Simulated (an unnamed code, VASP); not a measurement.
## Cross-check of Ni3GeC between VASP and the unnamed code

Wanted: the spread between two codes on one cell, functional and k mesh. The cell is taken from a series of runs on this material, whose earlier steps may have relaxed, scaled, displaced or heated it; both programs get it as it stands.

Method: plane waves, with VASP 6.6.1 beside it; PBEsol, in the unnamed code.

## 1. The structure

It takes space group Pm-3m (No. 221, cubic). The conventional cell has a = 3.762 Å, b = 3.762 Å, c = 3.762 Å, α = 90.00°, β = 90.00°, γ = 90.00°. Nearest to Ni lie 2 C at 1.88 Å and 8 Ni at 2.66 Å and 4 Ge at 2.66 Å. Nearest to Ge lie 12 Ni at 2.66 Å. Nearest to C lie 6 Ni at 1.88 Å. Farther neighbours are not listed.

## 2. The unnamed code: zone-centre phonons, PBEsol

The unnamed code runs on its PAW soft_1 files.

Second derivatives magnify differences that forces hide, and they need a tight electronic threshold.

Contents of input.yaml:

```yaml
crystal:
  lattice:
    - [3.761644871, 0.0, 0.0]
    - [0.0, 3.761644871, 0.0]
    - [0.0, 0.0, 3.761644871]
  atoms:
    - { symbol: Ni, position: [0.0, 0.5, 0.5] }
    - { symbol: Ni, position: [0.5, 0.5, 0.0] }
    - { symbol: Ni, position: [0.5, 0.0, 0.5] }
    - { symbol: Ge, position: [0.0, 0.0, 0.0] }
    - { symbol: C, position: [0.5, 0.5, 0.5] }
kpoints:
  mp_grid: { grid: [12, 12, 12] }
hamiltonian:
  xc: pbesol
  pseudopotentials: { kind: paw, paw: { folder: soft_1 }, xc_functional: pbe }
scf:
  occupations: { method: methfessel_paxton, width: 0.2 }
output:
  eigenvalues: true
phonons:
  method: dfpt
```

Run with:

```bash
$ dft run input.yaml --threads 4 --pin off --max-ram 10240MiB --backend cpu --events-out ev --progress --plain --runs-dir out
```

Numbers of over 12 decimals in the logs are rounded to 6 here.

The program printed:

```text
zone centre: on kpoints.mp_grid the ground state, and the responses unless they are solved on pairs of k-points, stand on 343 of the mesh's 1728 k-points, reduced under 8 symmetry operations, with k and −k counted as one. Each operation leaves every solved displacement unchanged or reverses it
Engine: dft, aarch64-unknown-linux-gnu
Pseudopotentials: kind: paw
Pseudopotential: Ni, paw, valence charge 18, recommended cutoff 420 eV (normal), soft_1/Ni.paw
Pseudopotential: Ge, paw, valence charge 14, recommended cutoff 420 eV (normal), soft_1/Ge.paw
Pseudopotential: C, paw, valence charge 4, recommended cutoff 420 eV (normal), soft_1/C.paw
Functional definition: PBEsol
  exchange = pbesol_x
  correlation = pbesol_c
Crystal: 5 atoms, lattice volume = 53.227 Å³
Basis set: ecut = 420 eV, 1021 PW (Γ), exchange–correlation on 54×54×54 points (8 copies of the dense FFT grid, shifted against one another)
Bands: 44, of which v1, the nominal top of the filled ones, is band 36 counted from 1 (35 counted from 0)
Symmetry: 48 space group operations
k-points: 343 of 1728 (irreducible under 8 space group operations)
Non-local potential: Ni, projectors of the file, l = 0: 3, l = 1: 2, l = 2: 3, l = 3: 1
Non-local potential: Ge, projectors of the file, l = 0: 2, l = 1: 2, l = 2: 3, l = 3: 1
Non-local potential: C, projectors of the file, l = 0: 2, l = 1: 2, l = 2: 1
PAW form: soft (Blöchl's): semilocal exchange-correlation on the pseudo side does not see the compensation charge
PAW frozen core: Ni, regenerated for the run's functional, and the local potential with it (the file was generated under x = pbe(κ = 0.804, μ = 0.219515), c = pbe(β = 0.066725))
PAW frozen core: Ge, regenerated for the run's functional, and the local potential with it (the file was generated under x = pbe(κ = 0.804, μ = 0.219515), c = pbe(β = 0.066725))
PAW frozen core: C, regenerated for the run's functional, and the local potential with it (the file was generated under x = pbe(κ = 0.804, μ = 0.219515), c = pbe(β = 0.066725))
PAW one-centre angular grid: Ni, 590 points (default); XC on 64 Gauss nodes
PAW one-centre angular grid: Ge, 590 points (default); XC on 64 Gauss nodes
PAW one-centre angular grid: C, 110 points (default); XC on 64 Gauss nodes
Initial density: superposition of atomic densities (chi_scale 0.1, normalization cell, long waves kept (reshape's long-wave potential 0.00 eV rms))
Initial wavefunctions: pseudopotential atomic-orbital guess
Functional: x = pbesol(κ = 0.804, μ = 0.123457), c = pbesol(β = 0.046)
SCF iter   1: F=—  HF=-21916.867643 eV  |F-HF|=—  |Δ(HF+E_count)|=         —  Δρ=1.14e-1  dr2=8.55e0  ethr=3.10e-3  ⟨swp⟩=5.3  Hψ=48105  notcnv=0
preconditioner: auto → Kerker (q_TF=auto, 2.869 Å⁻¹)  [metal: Δε(μ)=0.026 eV  Ē_g=12.663 eV  σ=0.200 eV  W_gap=0.11  n_scr=18 (ndim 8)  ℏωp=35.3 eV  f_vac=0.000  D(μ)=1.97/eV (n_scr^D=18)]
SCF iter   2: F=—  HF=-21915.555951 eV  |F-HF|=—  |Δ(HF+E_count)|=    1.31e0  S|Δr|=    0.00e0  Δρ=4.53e-2  dr2=2.19e0  ethr=3.10e-3  ⟨swp⟩=2.9  Hψ=26408  notcnv=0  defer=588
SCF iter   3: F=—  HF=-21915.051503 eV  |F-HF|=—  |Δ(HF+E_count)|=   5.04e-1  S|Δr|=    0.00e0  Δρ=1.73e-2  dr2=4.37e-1  ethr=3.04e-3  ⟨swp⟩=2.0  Hψ=18067  notcnv=0  defer=582
SCF iter   4: F=—  HF=-21914.960204 eV  |F-HF|=—  |Δ(HF+E_count)|=   9.13e-2  S|Δr|=    0.00e0  Δρ=6.96e-3  dr2=1.90e-2  ethr=6.07e-4  ⟨swp⟩=2.0  Hψ=20932  notcnv=0  defer=582
SCF iter   5: F=—  HF=-21914.959273 eV  |F-HF|=—  |Δ(HF+E_count)|=   9.31e-4  S|Δr|=    0.00e0  Δρ=2.68e-3  dr2=3.49e-3  ethr=2.63e-5  ⟨swp⟩=2.1  Hψ=19393  notcnv=0  defer=582
SCF iter   6: F=—  HF=-21914.956193 eV  |F-HF|=—  |Δ(HF+E_count)|=   3.08e-3  S|Δr|=    0.00e0  Δρ=8.77e-4  dr2=1.71e-4  ethr=4.84e-6  ⟨swp⟩=2.0  Hψ=22793  notcnv=0  defer=582
SCF iter   7: F=—  HF=-21914.956329 eV  |F-HF|=—  |Δ(HF+E_count)|=   1.37e-4  S|Δr|=    0.00e0  Δρ=3.18e-4  dr2=3.85e-5  ethr=2.38e-7  ⟨swp⟩=2.0  Hψ=26917  notcnv=0  defer=582
SCF iter   8: F=—  HF=-21914.956345 eV  |F-HF|=—  |Δ(HF+E_count)|=   1.60e-5  S|Δr|=    0.00e0  Δρ=6.71e-5  dr2=2.08e-6  ethr=5.34e-8  ⟨swp⟩=2.2  Hψ=21325  notcnv=0  defer=582
SCF iter   9: F=—  HF=-21914.956347 eV  |F-HF|=—  |Δ(HF+E_count)|=   2.03e-6  S|Δr|=    0.00e0  Δρ=2.28e-5  dr2=2.32e-7  ethr=2.88e-9  ⟨swp⟩=2.0  Hψ=22824  notcnv=0  defer=582
SCF iter  10: F=—  HF=-21914.956347 eV  |F-HF|=—  |Δ(HF+E_count)|=   3.96e-8  S|Δr|=    0.00e0  Δρ=3.92e-6  dr2=8.42e-9  ethr=3.23e-10  ⟨swp⟩=2.2  Hψ=20395  notcnv=0  defer=582
SCF iter  11: F=—  HF=-21914.956347 eV  |F-HF|=—  |Δ(HF+E_count)|=   4.64e-9  S|Δr|=    0.00e0  Δρ=1.06e-6  dr2=4.00e-10  ethr=1.17e-11  ⟨swp⟩=2.0  Hψ=25496  notcnv=0  defer=582
SCF iter  12: F=—  HF=-21914.956347 eV  |F-HF|=—  |Δ(HF+E_count)|=  9.82e-11  S|Δr|=    0.00e0  Δρ=3.41e-7  dr2=3.01e-11  ethr=1.00e-12  ⟨swp⟩=2.3  Hψ=23171  notcnv=0  defer=582
SCF iter  13: F=-21914.956347 eV  HF=-21914.956347 eV  |F-HF|=3.64e-12  |Δ(HF+E_count)|=  7.28e-12  S|Δr|=    0.00e0  Δρ=6.33e-8  dr2=9.99e-13  ethr=1.00e-12  ⟨swp⟩=11.4  Hψ=80424  notcnv=0
SCF 1 converged in 13 iterations: F = -21914.956347 eV  dr2 = 9.99e-13
  greatest PAW one-centre occupation: 1.001 electrons in one spin orbital (limit 2), on the Ni atom at site 1 (counted from 0), in its partial waves of l = 1
DFPT response loops at Γ: preconditioner auto → Kerker (q_TF=auto, 2.869 Å⁻¹) (partly filled bands, converged f_vac=0.000); β = 1.00, the filter's whole step (`scf.mixing.beta` (0.50) is not read by the response loops under this deck's `scf.mixing.preconditioner`; to damp them name `kerker` or `kerker_dos`, under which they read `scf.mixing.beta`, and type it under 1.00, their step now; both keys bind the ground state too); Broyden in place of MSR1
SCF converged after 13 iterations
Stability not checked: this state was not tested for a lower state beside it, because cold or Methfessel-Paxton smearing, or corrected tetrahedra, fill the levels in a way that the test cannot read (fill_not_monotonic; see scf.lower_state_search)
Free energy (F): -21914.956347 eV
Harris-Foulkes:  -21914.956347 eV  (|F-HF|=3.64e-12)
Internal energy: -21914.951856 eV  (E = F + TS)
E sigma→0 (E₀):  -21914.955224 eV
Entropy (-TS):   -0.004491 eV (-0.898 meV/atom)
Fermi energy:    16.804161 eV
--- Per-component energies (eV) ---
  E_band       = -953.900226
  E_kinetic    = 1205.801852
  E_local      = -10784.648978  (includes V_loc(G=0)·N_el)
  E_nonlocal   = -100.557124
  E_hartree    = 5691.738881
  E_xc         = -456.325191
  E_vxc        = -561.811520  (∫ρ·V_xc dr)
  E_paw        = -6938.143765  (= ΣΔE_a)
  E_vpaw       = -2096.164534  (= ΣTr[D̂ρ^β])
  E_aug_tail   = 0.002382  (compensation charges beyond the density's cutoff)
  E_ewald      = -10534.350818
  E_core_change = 1.530906  (= ΣΔE_core)
  E_smearing   = -0.004491  (= −TS)
  E_closure    = -0.000000  (closes the sum)
  Σ components = -21914.956347   (vs F -21914.956347, Δ=0.00e0)
--- Band table (eV; the first three rows and the last of 343) ---
  k-point 0: bands = [... 32 lower, 15.8330, 15.8330, 15.8330, 16.0839, 17.4463, 18.2762, 18.2762, 18.2762, ... 4 higher]
  k-point 1: bands = [... 32 lower, 15.8331, 15.8683, 15.8683, 16.0579, 17.3047, 18.3540, 18.3540, 18.4616, ... 4 higher]
  k-point 2: bands = [... 32 lower, 15.8333, 15.9807, 15.9886, 15.9886, 17.1997, 18.5548, 18.5548, 18.7106, ... 4 higher]
  k-point 342: bands = [... 32 lower, 15.3807, 15.8734, 15.8734, 15.8734, 16.4276, 17.7892, 17.7892, 17.7892, ... 4 higher]
--- Phonons (Γ-DFPT): 4 representative perturbations + reference, on 343 of 1728 k-points (Σ response iterations 14) ---
  k mesh reduced under 8 symmetry operations, with k and −k counted as one. Each operation leaves every solved displacement unchanged or reverses it
  ASR residual: 4.463e-5 → 0.000e0 eV/Å²; symmetrization residual: 3.381e-6 eV/Å²
  ASR residual per site (eV/Å²): 4.46e-5 4.46e-5 4.46e-5 7.90e-6 8.54e-6
  Γ frequencies (cm⁻¹): -92.66 -92.66 -92.66 0.00 0.00 0.00 96.15 96.15 96.15 123.55 123.55 123.55 601.15 601.15 601.15
  non-analytic LO–TO correction: not included (Born effective charges unavailable; polar crystals: no LO–TO splitting at Γ)
```

Elapsed: 2.4 min, on 4 threads of Arm Neoverse V2, shared host; peak memory 2.8 GiB.

## 3. VASP: zone-centre phonons, PBEsol

The same cell, functional, mesh and smearing now go to VASP, with its own data sets.

Lines of VASP's logs that name or quote its potential files are left out.

Contents of INCAR:

```
SYSTEM = Ni3GeC
PREC = Accurate
ENCUT = 600
EDIFF = 1E-08
NELM = 120
ISMEAR = 1
SIGMA = 0.2
LREAL = .FALSE.
ALGO = Normal
GGA = PS
NBANDS = 30
LASPH = .TRUE.
LORBIT = 11
LWAVE = .FALSE.
LCHARG = .FALSE.
ISIF = 2
IBRION = 8
GGA_COMPAT = .FALSE.
```

Contents of POSCAR:

```
Ni3GeC
1.0
    3.7616448710      0.0000000000      0.0000000000
    0.0000000000      3.7616448710      0.0000000000
    0.0000000000      0.0000000000      3.7616448710
Ni Ge C
3 1 1
Direct
    0.0000000000      0.5000000000      0.5000000000
    0.5000000000      0.5000000000      0.0000000000
    0.5000000000      0.0000000000      0.5000000000
    0.0000000000      0.0000000000      0.0000000000
    0.5000000000      0.5000000000      0.5000000000
```

Contents of KPOINTS:

```
Automatic mesh
0
Gamma
12 12 12
0 0 0
```

PAW data sets: Ni, Ge_d and C (PBE family, release 64).

Run with:

```bash
$ export OMP_NUM_THREADS=3
$ mpirun -np 1 vasp_std
```

The program printed:

```text
[banner, memory and clock lines left out]
running    1 mpi-ranks, on    1 nodes
 distrk:  each k-point on    1 cores,    1 groups
 distr:  one band on    1 cores,    1 groups
 Offloading initialized ...    1 GPUs detected
 POSCAR found type information on POSCAR NiGeC
 POSCAR found :  3 types and       5 ions
|                                                                             |
|               ----> ADVICE to this user running VASP <----                  |
|                                                                             |
|     You enforced a specific xc type in the INCAR file but a different       |
|     [... a line on the potential file left out ...]
|     I HOPE YOU KNOW WHAT YOU ARE DOING!                                     |
|                                                                             |

 LDA part: xc-table for (Slater+PW92), standard interpolation
 POSCAR, INCAR and KPOINTS ok, starting setup
 FFT: planning ... GRIDC
 FFT: planning ... GRID_SOFT
 FFT: planning ... GRID
 WAVECAR not read
 entering main loop
       N       E                     dE             d eps       ncg     rms          rms(c)
DAV:   1     0.403245328691E+03    0.40325E+03   -0.24013E+04  5368   0.376E+03
DAV:   2     0.220422007361E+02   -0.38120E+03   -0.36139E+03  5040   0.665E+02
DAV:   3    -0.356538864718E+02   -0.57696E+02   -0.55508E+02  5402   0.205E+02
DAV:   4    -0.387817389933E+02   -0.31279E+01   -0.30783E+01  5798   0.507E+01
DAV:   5    -0.388700649830E+02   -0.88326E-01   -0.88273E-01  5698   0.825E+00    0.263E+01
DAV:   6    -0.386585970611E+02    0.21147E+00   -0.65676E+01  6220   0.116E+02    0.220E+01
DAV:   7    -0.328223735076E+02    0.58362E+01   -0.21248E+01  5678   0.782E+01    0.558E+00
DAV:   8    -0.328761501671E+02   -0.53777E-01   -0.19053E+00  5668   0.863E+00    0.279E+00
DAV:   9    -0.328416631002E+02    0.34487E-01   -0.69718E-02  7230   0.341E+00    0.494E-01
DAV:  10    -0.328417469184E+02   -0.83818E-04   -0.14310E-02  5806   0.100E+00    0.219E-01
DAV:  11    -0.328417913666E+02   -0.44448E-04   -0.97627E-04  6866   0.307E-01    0.792E-02
DAV:  12    -0.328417642885E+02    0.27078E-04   -0.20305E-04  7190   0.232E-01    0.457E-02
DAV:  13    -0.328417604263E+02    0.38622E-05   -0.32931E-05  7388   0.826E-02    0.114E-02
DAV:  14    -0.328417581255E+02    0.23008E-05   -0.82625E-06  7728   0.372E-02    0.436E-03
DAV:  15    -0.328417578589E+02    0.26661E-06   -0.88096E-07  5758   0.870E-03    0.198E-03
DAV:  16    -0.328417578682E+02   -0.93580E-08   -0.13197E-07  7562   0.385E-03    0.624E-04
DAV:  17    -0.328417578434E+02    0.24830E-07   -0.14510E-08  4038   0.852E-04    0.211E-04
DAV:  18    -0.328417578470E+02   -0.36305E-08   -0.87584E-10  3060   0.267E-04
   1 F= -.32841758E+02 E0= -.32840258E+02  d E =-.450017E-02
 Linear response reoptimize wavefunctions to high precision
DAV:   1    -0.328417578479E+02   -0.86925E-09   -0.18860E-10  3090   0.139E-04
DAV:   2    -0.328417578479E+02   -0.54570E-11   -0.55645E-11  2928   0.702E-05
 Linear response DOF=            4
 Linear response progress:
  Degree of freedom:   1/  4
       N       E                     dE             d eps       ncg     rms          rms(c)
RMM:   1    -0.195059717810E+00   -0.19506E+00   -0.11092E-01 25286   0.222E+00
RMM:   2    -0.186102678675E+00    0.89570E-02   -0.82408E-03 19668   0.810E-01    0.177E-01
RMM:   3    -0.186451508851E+00   -0.34883E-03   -0.85899E-04 22817   0.179E-01    0.102E-01
RMM:   4    -0.186844116008E+00   -0.39261E-03   -0.15465E-04 23293   0.856E-02    0.585E-02
RMM:   5    -0.186857270767E+00   -0.13155E-04   -0.62438E-05 19647   0.658E-02    0.275E-02
RMM:   6    -0.186915230862E+00   -0.57960E-04   -0.85895E-06 21886   0.231E-02    0.462E-03
RMM:   7    -0.186925415001E+00   -0.10184E-04   -0.12531E-06 21340   0.919E-03    0.288E-03
RMM:   8    -0.186933791993E+00   -0.83770E-05   -0.19914E-07 21789   0.449E-03    0.995E-04
RMM:   9    -0.186934976151E+00   -0.11842E-05   -0.61508E-08 22916   0.131E-03    0.212E-04
RMM:  10    -0.186934496072E+00    0.48008E-06   -0.32989E-09 23966   0.363E-04    0.744E-05
RMM:  11    -0.186934282200E+00    0.21387E-06   -0.37525E-09 23428   0.140E-04    0.235E-05
RMM:  12    -0.186934163531E+00    0.11867E-06   -0.20204E-09 24008   0.666E-05    0.956E-06
RMM:  13    -0.186934118128E+00    0.45403E-07   -0.14128E-09 24448   0.440E-05    0.175E-06
RMM:  14    -0.186934128012E+00   -0.98838E-08   -0.22807E-09 23828   0.375E-05    0.645E-07
 first order change of Fermi-energy   0.15280E-02
 force on displaced ion       1 direction 1 : -17.728   0.000  -0.000
 Linear response progress:
  Degree of freedom:   2/  4
       N       E                     dE             d eps       ncg     rms          rms(c)
RMM:   1    -0.199002703648E+00   -0.19900E+00   -0.14581E-01 42795   0.210E+00
RMM:   2    -0.190437987420E+00    0.85647E-02   -0.70984E-03 35591   0.724E-01    0.183E-01
RMM:   3    -0.190516900187E+00   -0.78913E-04   -0.54717E-04 39522   0.149E-01    0.111E-01
RMM:   4    -0.190930577735E+00   -0.41368E-03   -0.20961E-04 40017   0.911E-02    0.246E-02
RMM:   5    -0.190937075092E+00   -0.64974E-05   -0.23930E-05 37935   0.421E-02    0.251E-02
RMM:   6    -0.190932091010E+00    0.49841E-05   -0.63047E-06 36537   0.212E-02    0.453E-03
RMM:   7    -0.190930553644E+00    0.15374E-05   -0.75572E-07 39796   0.688E-03    0.214E-03
RMM:   8    -0.190928518674E+00    0.20350E-05   -0.25739E-07 35514   0.362E-03    0.160E-03
RMM:   9    -0.190927225320E+00    0.12934E-05   -0.43755E-08 37022   0.156E-03    0.601E-04
RMM:  10    -0.190922384850E+00    0.48405E-05    0.12144E-08 38256   0.608E-04    0.256E-04
RMM:  11    -0.190918857690E+00    0.35272E-05   -0.42440E-09 41561   0.222E-04    0.384E-05
RMM:  12    -0.190918835718E+00    0.21972E-07   -0.25732E-09 40576   0.111E-04    0.111E-05
RMM:  13    -0.190918784761E+00    0.50957E-07   -0.24542E-09 42876   0.589E-05    0.343E-06
RMM:  14    -0.190918757509E+00    0.27252E-07   -0.11077E-09 43388   0.421E-05    0.141E-06
RMM:  15    -0.190918754482E+00    0.30270E-08   -0.15248E-09 38210   0.397E-05    0.505E-07
 first order change of Fermi-energy  -0.46958E-03
 force on displaced ion       1 direction 2 :   0.000   0.173   0.000
 Linear response progress:
  Degree of freedom:   3/  4
       N       E                     dE             d eps       ncg     rms          rms(c)
RMM:   1    -0.188465514369E+00   -0.18847E+00    0.69345E+00 13089   0.533E+01
RMM:   2    -0.195007312377E+00   -0.65418E-02   -0.12703E-02 22924   0.772E-01    0.488E-02
RMM:   3    -0.195038232850E+00   -0.30920E-04   -0.10030E-03 22804   0.220E-01    0.288E-02
RMM:   4    -0.194960710407E+00    0.77522E-04   -0.12412E-04 24476   0.849E-02    0.474E-03
RMM:   5    -0.194952381732E+00    0.83287E-05   -0.20853E-05 23468   0.347E-02    0.975E-03
RMM:   6    -0.194950880870E+00    0.15009E-05   -0.60063E-06 22443   0.193E-02    0.325E-03
RMM:   7    -0.194951108974E+00   -0.22810E-06   -0.18085E-06 24534   0.774E-03    0.108E-03
RMM:   8    -0.194951969386E+00   -0.86041E-06   -0.66995E-07 23124   0.432E-03    0.529E-04
RMM:   9    -0.194954062229E+00   -0.20928E-05   -0.39710E-07 25607   0.206E-03    0.261E-04
RMM:  10    -0.194955587548E+00   -0.15253E-05   -0.28307E-07 26205   0.117E-03    0.105E-04
RMM:  11    -0.194956373207E+00   -0.78566E-06   -0.37796E-07 26368   0.709E-04    0.327E-05
RMM:  12    -0.194956734609E+00   -0.36140E-06   -0.29511E-07 26073   0.471E-04    0.606E-06
RMM:  13    -0.194956790597E+00   -0.55989E-07   -0.22198E-07 27738   0.326E-04    0.460E-06
RMM:  14    -0.194956848919E+00   -0.58321E-07   -0.19979E-07 25494   0.241E-04    0.323E-06
RMM:  15    -0.194956873898E+00   -0.24979E-07   -0.11275E-07 26069   0.183E-04    0.330E-06
RMM:  16    -0.194956954319E+00   -0.80421E-07   -0.10140E-07 25028   0.149E-04    0.111E-06
RMM:  17    -0.194956911527E+00    0.42791E-07   -0.57035E-08 24424   0.120E-04    0.296E-06
RMM:  18    -0.194956913825E+00   -0.22979E-08   -0.53072E-08 20726   0.977E-05    0.364E-06
 first order change of Fermi-energy  -0.25723E-03
 force on displaced ion       4 direction 1 :  -2.924   0.000   0.000
 Linear response progress:
  Degree of freedom:   4/  4
       N       E                     dE             d eps       ncg     rms          rms(c)
RMM:   1    -0.126269123722E+00   -0.12627E+00    0.12204E-01 26571   0.193E+00
RMM:   2    -0.121909293226E+00    0.43598E-02   -0.11368E-02 19819   0.856E-01    0.166E-01
RMM:   3    -0.122580025175E+00   -0.67073E-03   -0.23222E-03 22673   0.230E-01    0.817E-02
RMM:   4    -0.123217335567E+00   -0.63731E-03   -0.38560E-04 22377   0.107E-01    0.384E-02
RMM:   5    -0.123244558578E+00   -0.27223E-04   -0.61124E-05 21160   0.623E-02    0.332E-02
RMM:   6    -0.123279528719E+00   -0.34970E-04   -0.11189E-05 21521   0.260E-02    0.630E-03
RMM:   7    -0.123281087619E+00   -0.15589E-05   -0.92997E-07 22642   0.674E-03    0.115E-03
RMM:   8    -0.123283577297E+00   -0.24897E-05   -0.23470E-08 22272   0.268E-03    0.577E-04
RMM:   9    -0.123283849813E+00   -0.27252E-06   -0.41889E-08 22546   0.121E-03    0.214E-04
RMM:  10    -0.123282781034E+00    0.10688E-05   -0.61032E-10 23853   0.318E-04    0.686E-05
RMM:  11    -0.123282874474E+00   -0.93440E-07   -0.12283E-09 23161   0.125E-04    0.202E-05
RMM:  12    -0.123282857532E+00    0.16941E-07   -0.92073E-10 24748   0.599E-05    0.686E-06
RMM:  13    -0.123282874145E+00   -0.16612E-07   -0.16319E-09 23419   0.435E-05    0.130E-06
RMM:  14    -0.123282863694E+00    0.10450E-07   -0.16636E-09 23293   0.390E-05    0.310E-07
RMM:  15    -0.123282864575E+00   -0.88100E-09   -0.58058E-10 17063   0.367E-05    0.124E-07
 first order change of Fermi-energy   0.24270E-03
 force on displaced ion       5 direction 1 : -13.346   0.000   0.000
 Linear response finished
```

[end of part 1 of 2]

[Lines on the potential files, build, host, timing and source positions are cut from VASP's logs without a mark.]

[Logs are printed without paths, hosts, clocks, repeated set-up lines and the standing remarks that a program may print on its own settings, such as how far it seeks lower states.]

[Hosts, paths, dates, database ids (printed as entryN), source tags and the programs' standing remarks are cut or masked in the printed files.]

[VASP runs that did not converge can be left out without a line of their own.]
